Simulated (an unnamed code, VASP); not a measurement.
**Cross-check of LiHg between VASP and the unnamed code**

Aim: how closely do two programs agree when they are given the same cell, functional and k mesh? The cell is taken from a series of VASP runs on this material, whose earlier steps may have relaxed, scaled or displaced it; both programs get it as it stands.

Program: the unnamed code. Level of theory: plane waves, with VASP 6.6.1 beside it; relaxation of cell and atoms at PBEsol. Results are calculated unless marked as measured.

### 1. Starting point

The structure is cubic, space group Pm-3m (No. 221). Conventional cell: a = 3.263 Å, b = 3.263 Å, c = 3.263 Å, α = 90.00°, β = 90.00°, γ = 90.00°. Nearest to Hg lie 8 Li at 2.83 Å. Nearest to Li lie 8 Hg at 2.83 Å. Farther neighbours are not listed.

### 2. VASP: relaxation of cell and atoms, PBEsol

The relaxed volume is the usual yardstick between codes: its relative difference is about their pressure difference at one cell divided by the bulk modulus.

Lines of VASP's logs that name or quote its potential files are left out.

INCAR reads:

```
SYSTEM = LiHg
PREC = Accurate
ENCUT = 650
EDIFF = 1E-06
NELM = 100
ISMEAR = 1
SIGMA = 0.15
LREAL = .FALSE.
ALGO = Normal
GGA = PS
NBANDS = 13
LORBIT = 11
LWAVE = .FALSE.
LCHARG = .FALSE.
KPAR = 4
IBRION = 2
NSW = 50
ISIF = 3
EDIFFG = -0.006
```

POSCAR reads:

```
LiHg
1.0
    3.2631710448      0.0000000000      0.0000000000
    0.0000000000      3.2631710448      0.0000000000
    0.0000000000      0.0000000000      3.2631710448
Hg Li
1 1
Direct
    0.5000000000      0.5000000000      0.5000000000
    0.0000000000      0.0000000000      0.0000000000
```

KPOINTS reads:

```
Automatic mesh
0
Gamma
14 14 14
0 0 0
```

Potentials, in the order of the species: Hg and Li_sv (PBE family, release 64).

Started as:

```console
$ mpirun -np 4 vasp_std
```

Numbers of over 12 decimals in the logs are rounded to 6 here.

What it wrote:

```text
[banner, memory and clock lines left out]
running    4 mpi-ranks, on    1 nodes
 distrk:  each k-point on    1 cores,    4 groups
 distr:  one band on    1 cores,    1 groups

 POSCAR found type information on POSCAR HgLi
 POSCAR found :  2 types and       2 ions
|                                                                             |
|               ----> ADVICE to this user running VASP <----                  |
|                                                                             |
|     You enforced a specific xc type in the INCAR file but a different       |
|     [... a line on the potential file left out ...]
|     I HOPE YOU KNOW WHAT YOU ARE DOING!                                     |
|                                                                             |

 LDA part: xc-table for (Slater+PW92), standard interpolation
 POSCAR, INCAR and KPOINTS ok, starting setup
 FFT: planning ... GRIDC
 FFT: planning ... GRID_SOFT
 FFT: planning ... GRID
 WAVECAR not read
 entering main loop
       N       E                     dE             d eps       ncg     rms          rms(c)
DAV:   1     0.967793960766E+02    0.96779E+02   -0.75296E+03  3120   0.128E+03
DAV:   2    -0.109423031837E+01   -0.97874E+02   -0.88883E+02  3430   0.276E+02
DAV:   3    -0.366632346966E+01   -0.25721E+01   -0.25549E+01  4068   0.461E+01
DAV:   4    -0.373005563167E+01   -0.63732E-01   -0.63710E-01  3994   0.625E+00
DAV:   5    -0.373104623282E+01   -0.99060E-03   -0.99057E-03  3949   0.701E-01    0.338E+00
DAV:   6    -0.340782796801E+01    0.32322E+00   -0.75589E-01  3650   0.102E+01    0.237E+00
DAV:   7    -0.338896914594E+01    0.18859E-01   -0.41306E-02  3760   0.166E+00    0.139E+00
DAV:   8    -0.338313311830E+01    0.58360E-02   -0.42296E-03  3600   0.772E-01    0.582E-02
DAV:   9    -0.338311315902E+01    0.19959E-04   -0.14954E-04  3816   0.123E-01    0.222E-02
DAV:  10    -0.338311439222E+01   -0.12332E-05   -0.18623E-05  3463   0.504E-02    0.860E-03
DAV:  11    -0.338311438173E+01    0.10483E-07   -0.77703E-07  2618   0.812E-03
   1 F= -.33831144E+01 E0= -.33829498E+01  d E =-.338311E+01
 curvature:   0.00 expect dE= 0.000E+00 dE for cont linesearch  0.000E+00
 trial: gam= 0.00000 g(F)=  0.000E+00 g(S)=  0.668E-05 ort = 0.000E+00 (trialstep = 0.100E+01)
 search vector abs. value=  0.668E-05
 reached required accuracy - stopping structural energy minimisation
```

Hardware: 4 MPI ranks of Intel Xeon Platinum 8259CL at 2.50GHz (Skylake/Cascade Lake), shared host.

OUTCAR, selected parts (step 2):

```text
ion  position               nearest neighbor table
   1  0.500  0.500  0.500-   2 2.83   2 2.83   2 2.83   2 2.83   2 2.83   2 2.83   2 2.83   2 2.83

  LATTYP: Found a simple cubic cell.
 ALAT       =     3.2631710448

 Subroutine GETGRP returns: Found 48 space group operations
 (whereof 48 operations were pure point group operations)

The static configuration has the point symmetry O_h .

 Found    120 irreducible k-points:

   k-points           NKPTS =    120   k-points in BZ     NKDIM =    120   number of bands    NBANDS=     13

   dimension x,y,z NGX =    28 NGY =   28 NGZ =   28
   dimension x,y,z NGXF=    56 NGYF=   56 NGZF=   56

   ENCUT  =  650.0 eV  47.77 Ry    6.91 a.u.   6.78  6.78  6.78*2*pi/ulx,y,z

   NELECT =      15.0000    total number of electrons

 k-points in reciprocal lattice and weights: Automatic mesh
   0.00000000  0.00000000  0.00000000       0.000
   0.07142857  0.00000000  0.00000000       0.002
   0.14285714  0.00000000  0.00000000       0.002
   0.21428571  0.00000000  0.00000000       0.002
   0.28571429  0.00000000  0.00000000       0.002
   0.35714286  0.00000000  0.00000000       0.002
   0.42857143  0.00000000  0.00000000       0.002
   0.50000000  0.00000000  0.00000000       0.001
   0.07142857  0.07142857  0.00000000       0.004
[...]
0.50000000  0.50000000  0.42857143       0.002
   0.50000000  0.50000000  0.50000000       0.000

 average (electrostatic) potential at core
       1 -40.6645       2 -61.9394

 E-fermi :   2.9517

 k-point     1 :       0.0000    0.0000    0.0000
  band No.  band energies     occupation
    ...
      3      -5.0173      2.00000
      4      -5.0173      2.00000
      5      -3.7627      2.00000
      6      -3.7627      2.00000
      7      -3.7627      2.00000
      8       8.2342      0.00000
      9       8.2342      0.00000
     10       8.2342      0.00000
     11      13.3788      0.00000
     12      13.3788      0.00000
    ...

 k-point     2 :       0.0714    0.0000    0.0000
  band No.  band energies     occupation
    ...
      3      -5.0109      2.00000
      4      -4.9761      2.00000
      5      -3.7871      2.00000
      6      -3.7871      2.00000
      7      -3.7606      2.00000
      8       7.6785      0.00000
      9       8.3443      0.00000
     10       8.3443      0.00000
     11      13.3728      0.00000
     12      13.7990      0.00000
    ...

 k-point     3 :       0.1429    0.0000    0.0000
  band No.  band energies     occupation
    ...
      3      -4.9929      2.00000
      4      -4.7908      2.00000
      5      -3.8543      2.00000
      6      -3.8543      2.00000
      7      -3.7547      2.00000
      8       6.4534      0.00000
      9       8.6684      0.00000
     10       8.6684      0.00000
     11      13.3552      0.00000
     12      14.0918      0.00000
    ...

  Total       -0.0096092     -0.0096092     -0.0096092     -0.0000000      0.0000000     -0.0000000
  in kB       -0.4430774     -0.4430774     -0.4430774     -0.0000000      0.0000000     -0.0000000
  external PRESSURE =      -0.4430774 kB  Pullay stress =       0.0000000 kB

  energy-cutoff  :      650.00
  volume of cell :       34.75
      direct lattice vectors                 reciprocal lattice vectors
     3.263171045  0.000000000  0.000000000     0.306450378  0.000000000  0.000000000
     0.000000000  3.263171045  0.000000000     0.000000000  0.306450378  0.000000000
     0.000000000  0.000000000  3.263171045     0.000000000  0.000000000  0.306450378

 POSITION                                       TOTAL-FORCE (eV/Angst)
 -----------------------------------------------------------------------------------
      1.63159      1.63159      1.63159         0.000000      0.000000      0.000000
      0.00000      0.00000      0.00000         0.000000      0.000000      0.000000
 -----------------------------------------------------------------------------------
    total drift:                                0.000000      0.000000      0.000000

  FREE ENERGIE OF THE ION-ELECTRON SYSTEM (eV)
  ---------------------------------------------------
  free  energy   TOTEN  =        -3.3831143817 eV

  energy  without entropy=       -3.3826206122  energy(sigma->0) =       -3.38294979

 reached required accuracy - stopping structural energy minimisation

 total charge
# of ion       s       p       d       tot
------------------------------------------
    1        0.893   0.366   9.261  10.520
    2        2.026   0.063   0.000   2.089
--------------------------------------------------
tot          2.919   0.429   9.261  12.609

[... 3 further parts left out ...]
```

### 3. The unnamed code: relaxation of cell and atoms, PBEsol

The unnamed code runs on its default PAW (the set named soft_2) files.

The same cell, functional, mesh and smearing now go to the unnamed code, which takes its cutoff from its data sets.

input.yaml reads:

```yaml
crystal:
  lattice:
    - [3.2631710448, 0.0, 0.0]
    - [0.0, 3.2631710448, 0.0]
    - [0.0, 0.0, 3.2631710448]
  atoms:
    - { symbol: Hg, position: [0.5, 0.5, 0.5] }
    - { symbol: Li, position: [0.0, 0.0, 0.0] }
hamiltonian:
  xc: pbesol
  pseudopotentials: { kind: paw }
kpoints:
  mp_grid: { grid: [14, 14, 14] }
scf:
  occupations: { method: methfessel_paxton, width: 0.15 }
relax:
  f_tol: 0.01
  max_steps: 60
  cell: { stress_tol: 0.05 }
output:
  forces: true
  stress: true
```

Started as:

```console
$ dft run input.yaml --threads 4 --pin off --max-ram 9216MiB --backend cpu --events-out ev --progress --plain --runs-dir out
```

What it wrote:

```text
Engine: dft, aarch64-unknown-linux-gnu
Pseudopotentials: kind: paw
Pseudopotential: Hg, paw, valence charge 20, recommended cutoff 420 eV (normal), Hg.paw
Pseudopotential: Li, paw, valence charge 3, recommended cutoff 420 eV (normal), Li.paw
Functional definition: PBEsol
  exchange = pbesol_x
  correlation = pbesol_c
Crystal: 2 atoms, lattice volume = 34.747 Å³
Basis set: ecut = 420 eV, 691 PW (Γ), exchange–correlation on 48×48×48 points (8 copies of the dense FFT grid, shifted against one another)
Bands: 16, of which v1, the nominal top of the filled ones, is band 12 counted from 1 (11 counted from 0)
Symmetry: 48 space group operations
Space group: Pm-3m (ITA 221), of the structure as read, at distance tolerance 3.3e-5 Å
k-points: 120 of 2744
Non-local potential: Hg, projectors of the file, l = 0: 3, l = 1: 2, l = 2: 2, l = 3: 1
Non-local potential: Li, projectors of the file, l = 0: 3, l = 1: 2, l = 2: 1
PAW form: soft (Blöchl's): semilocal exchange-correlation on the pseudo side does not see the compensation charge
PAW frozen core: Hg, regenerated for the run's functional, and the local potential with it (the file was generated under x = pbe(κ = 0.804, μ = 0.219515), c = pbe(β = 0.066725))
PAW one-centre angular grid: Hg, 590 points (default); XC on 64 Gauss nodes
PAW one-centre angular grid: Li, 110 points (default); XC on 64 Gauss nodes
Initial density: superposition of atomic densities (neutral atoms: chi_scale 0, normalization atom), corrected by the library's trained network
Initial wavefunctions: pseudopotential atomic-orbital guess
Functional: x = pbesol(κ = 0.804, μ = 0.123457), c = pbesol(β = 0.046)
SCF iter   1: F=—  HF=-13871.855077 eV  |F-HF|=—  |Δ(HF+E_count)|=         —  Δρ=3.11e-3  dr2=3.14e-3  ethr=1.77e-3  ⟨swp⟩=5.0  Hψ=8662  notcnv=0
preconditioner: auto → none  [metal: Δε(μ)=0.020 eV  Ē_g=12.984 eV  σ=0.150 eV  W_gap=0.11  n_scr=6 (ndim 8)  ℏωp=22.7 eV  f_vac=0.000  D(μ)=0.79/eV (n_scr^D=6)  sad-step TF]
SCF iter   2: F=—  HF=-13871.854053 eV  |F-HF|=—  |Δ(HF+E_count)|=   1.02e-3  S|Δr|=    0.00e0  Δρ=1.33e-3  dr2=5.30e-4  ethr=1.37e-5  ⟨swp⟩=2.1  Hψ=3759  notcnv=0
SCF iter   3: F=—  HF=-13871.853730 eV  |F-HF|=—  |Δ(HF+E_count)|=   3.23e-4  S|Δr|=    0.00e0  Δρ=2.03e-4  dr2=1.17e-5  ethr=2.30e-6  ⟨swp⟩=2.0  Hψ=2607  notcnv=0
SCF iter   4: F=—  HF=-13871.853726 eV  |F-HF|=—  |Δ(HF+E_count)|=   3.89e-6  S|Δr|=    0.00e0  Δρ=1.14e-4  dr2=4.68e-6  ethr=5.07e-8  ⟨swp⟩=2.0  Hψ=2608  notcnv=0
SCF iter   5: F=-13871.853725 eV  HF=-13871.853725 eV  |F-HF|=1.96e-8  |Δ(HF+E_count)|=   1.30e-6  S|Δr|=    0.00e0  Δρ=1.36e-5  dr2=5.61e-8  ethr=4.35e-10  ⟨swp⟩=3.3  Hψ=7773  notcnv=0
SCF 1 converged in 5 iterations: F = -13871.853725 eV  dr2 = 5.61e-8
  greatest PAW one-centre occupation: 1.000 electrons in one spin orbital (limit 2), on the Hg atom at site 0 (counted from 0), in its partial waves of l = 0
relax step   1: F+E_penalty+E_count = -13871.85372480 eV  Δ(F+E_penalty+E_count) = +0.000e0 eV  max|allowed force component| = 4.715e-28 eV/Å  Δτ_max = 0.0000 Å  P = -0.112 GPa  Ω = 34.747 Å³  (5 SCF iters, dr2 threshold 1.00e-7 eV, accepted)
[...]
relax step   2: F+E_penalty+E_count = -13871.85378328 eV  Δ(F+E_penalty+E_count) = -5.848e-5 eV  max|allowed force component| = 1.150e-29 eV/Å  Δτ_max = 0.0000 Å  P = +0.031 GPa  Ω = 34.615 Å³  energy of the carried Pulay correction = +2.528e-5 eV  (4 SCF iters, dr2 threshold 3.11e-8 eV, accepted)
[...]
relax step   3: F+E_penalty+E_count = -13871.85376031 eV  Δ(F+E_penalty+E_count) = +2.297e-5 eV  max|allowed force component| = 3.160e-30 eV/Å  Δτ_max = 0.0000 Å  P = +0.032 GPa  Ω = 34.615 Å³  stress off target by 3.15e-2 GPa  SCF on the basis re-selected at this cell (its energy is not comparable with the rows above)  (4 SCF iters)
basis re-selected at this cell: Δ(F+E_penalty+E_count) = +2.297e-5 eV, ΔP = +0.000 GPa vs the last step (what re-selecting the basis moved, of the pressure what is left beyond the Pulay correction that the steps carried, after the strain that the cell walked since its last selection, with what the two solves' SCF thresholds leave and, on support functions, any second-order correction that the steps lacked; it is no m [...]
SCF converged after 4 iterations
Stability not checked: this state was not tested for a lower state beside it, because cold or Methfessel-Paxton smearing, or corrected tetrahedra, fill the levels in a way that the test cannot read (fill_not_monotonic; see scf.lower_state_search)
Free energy (F): -13871.853760 eV
Harris-Foulkes:  -13871.853760 eV  (|F-HF|=3.64e-12)
Internal energy: -13871.853232 eV  (E = F + TS)
E sigma→0 (E₀):  -13871.853628 eV
Entropy (-TS):   -0.000529 eV (-0.264 meV/atom)
Fermi energy:    11.452085 eV
--- Per-component energies (eV) ---
  E_band       = -523.953094
  E_kinetic    = 626.794926
  E_local      = -2967.326276  (includes V_loc(G=0)·N_el)
  E_nonlocal   = 41.346814
  E_hartree    = 1253.429569
  E_xc         = -230.658610
  E_vxc        = -276.926570  (∫ρ·V_xc dr)
  E_paw        = -9819.514274  (= ΣΔE_a)
  E_vpaw       = -454.702118  (= ΣTr[D̂ρ^β])
  E_aug_tail   = 0.000881  (compensation charges beyond the density's cutoff)
  E_ewald      = -2776.254912
  E_core_change = 0.328651  (= ΣΔE_core)
  E_smearing   = -0.000529  (= −TS)
  E_closure    = -0.000000  (closes the sum)
  Σ components = -13871.853760   (vs F -13871.853760, Δ=0.00e0)
--- Forces (eV/Å), atoms counted from 1 ---
  atom   1  Hg     0.00000000    -0.00000000    -0.00000000
  atom   2  Li    -0.00000000    -0.00000000     0.00000000
  max |Σ_I F_I| component: 6.30e-30 eV/Å
--- Stress (GPa, compression-positive) ---
        0.031539       0.000000       0.000000
        0.000000       0.031539       0.000000
        0.000000       0.000000       0.031539
  P = ⅓ Tr σ = 0.0315 GPa (0.315 kbar)
--- Relaxed structure (2 steps of the walk, 2 accepted, 1 SCFs on fresh bases) ---
  F+E_penalty+E_count = -13871.85376031 eV   max|allowed force component| = 3.160e-30 eV/Å   (the final SCF, on the basis selected at the relaxed cell)
  cell:  # Å, volume = 34.6154 Å³
    - [3.259039, 0, 0]
    - [0, 3.259039, 0.0]
    - [0, 0.0, 3.259039]
  atoms:
    - { symbol: Hg, position: [0.5, 0.5, 0.5] }
    - { symbol: Li, position: [0, 0, 0] }
```

Wall time 1.8 s (4 threads of Arm Neoverse V2, shared host); peak memory 0.34 GiB.

### 4. Differences

Known differences besides the potentials themselves: both relaxations stop at a tolerance, which leaves soft axes loose, and VASP keeps its plane-wave basis; the data sets hold 23 valence electrons in the unnamed code (default PAW (the set named soft_2) files) and 15 in VASP; the cutoff is 420 eV in the unnamed code and 650 eV in VASP; the unnamed code makes its cores anew for this functional, VASP keeps those of its PBE data sets; VASP leaves aspherical gradient terms in its spheres out (LASPH is not set), the unnamed code keeps them; the unnamed code adds a Pulay correction to the stress that steers its cell, VASP none. Total energies have different zeros and are not compared.

The two programs side by side:

| quantity | unnamed code | VASP | difference |
| --- | --- | --- | --- |
| volume (Å³) | 34.62 | 34.75 | -0.38 % |
| edge a after relaxation, in the typed setting (Å) | 3.259 | 3.263 | -0.13 % |

The walks stopped with 0.03 GPa left in the unnamed code and -0.04 GPa in VASP; each walk ends within a tolerance, so the volume difference is uncertain by about these residues over the bulk modulus, most in soft cells.

### 5. Outcome

```yaml
difference_in_volume_relaxation_of_cell_and_atoms_pbesol: -0.38 %
```

**Reading.** The difference in volume is -0.38 % (relaxation of cell and atoms, PBEsol), within the 1.2 % picked in this series as the mark of a large difference, as far as the stopping tolerances let one tell. Such differences can come from data sets, numerical settings and the points named under the comparisons, not from the functional's error against experiment.

[Lines on the potential files, build, host, timing and source positions are cut from VASP's logs without a mark.]

[Logs are printed without paths, hosts, clocks, repeated set-up lines and the standing remarks that a program may print on its own settings, such as how far it seeks lower states.]

[Hosts, paths, dates, database ids (printed as entryN), source tags and the programs' standing remarks are cut or masked in the printed files.]
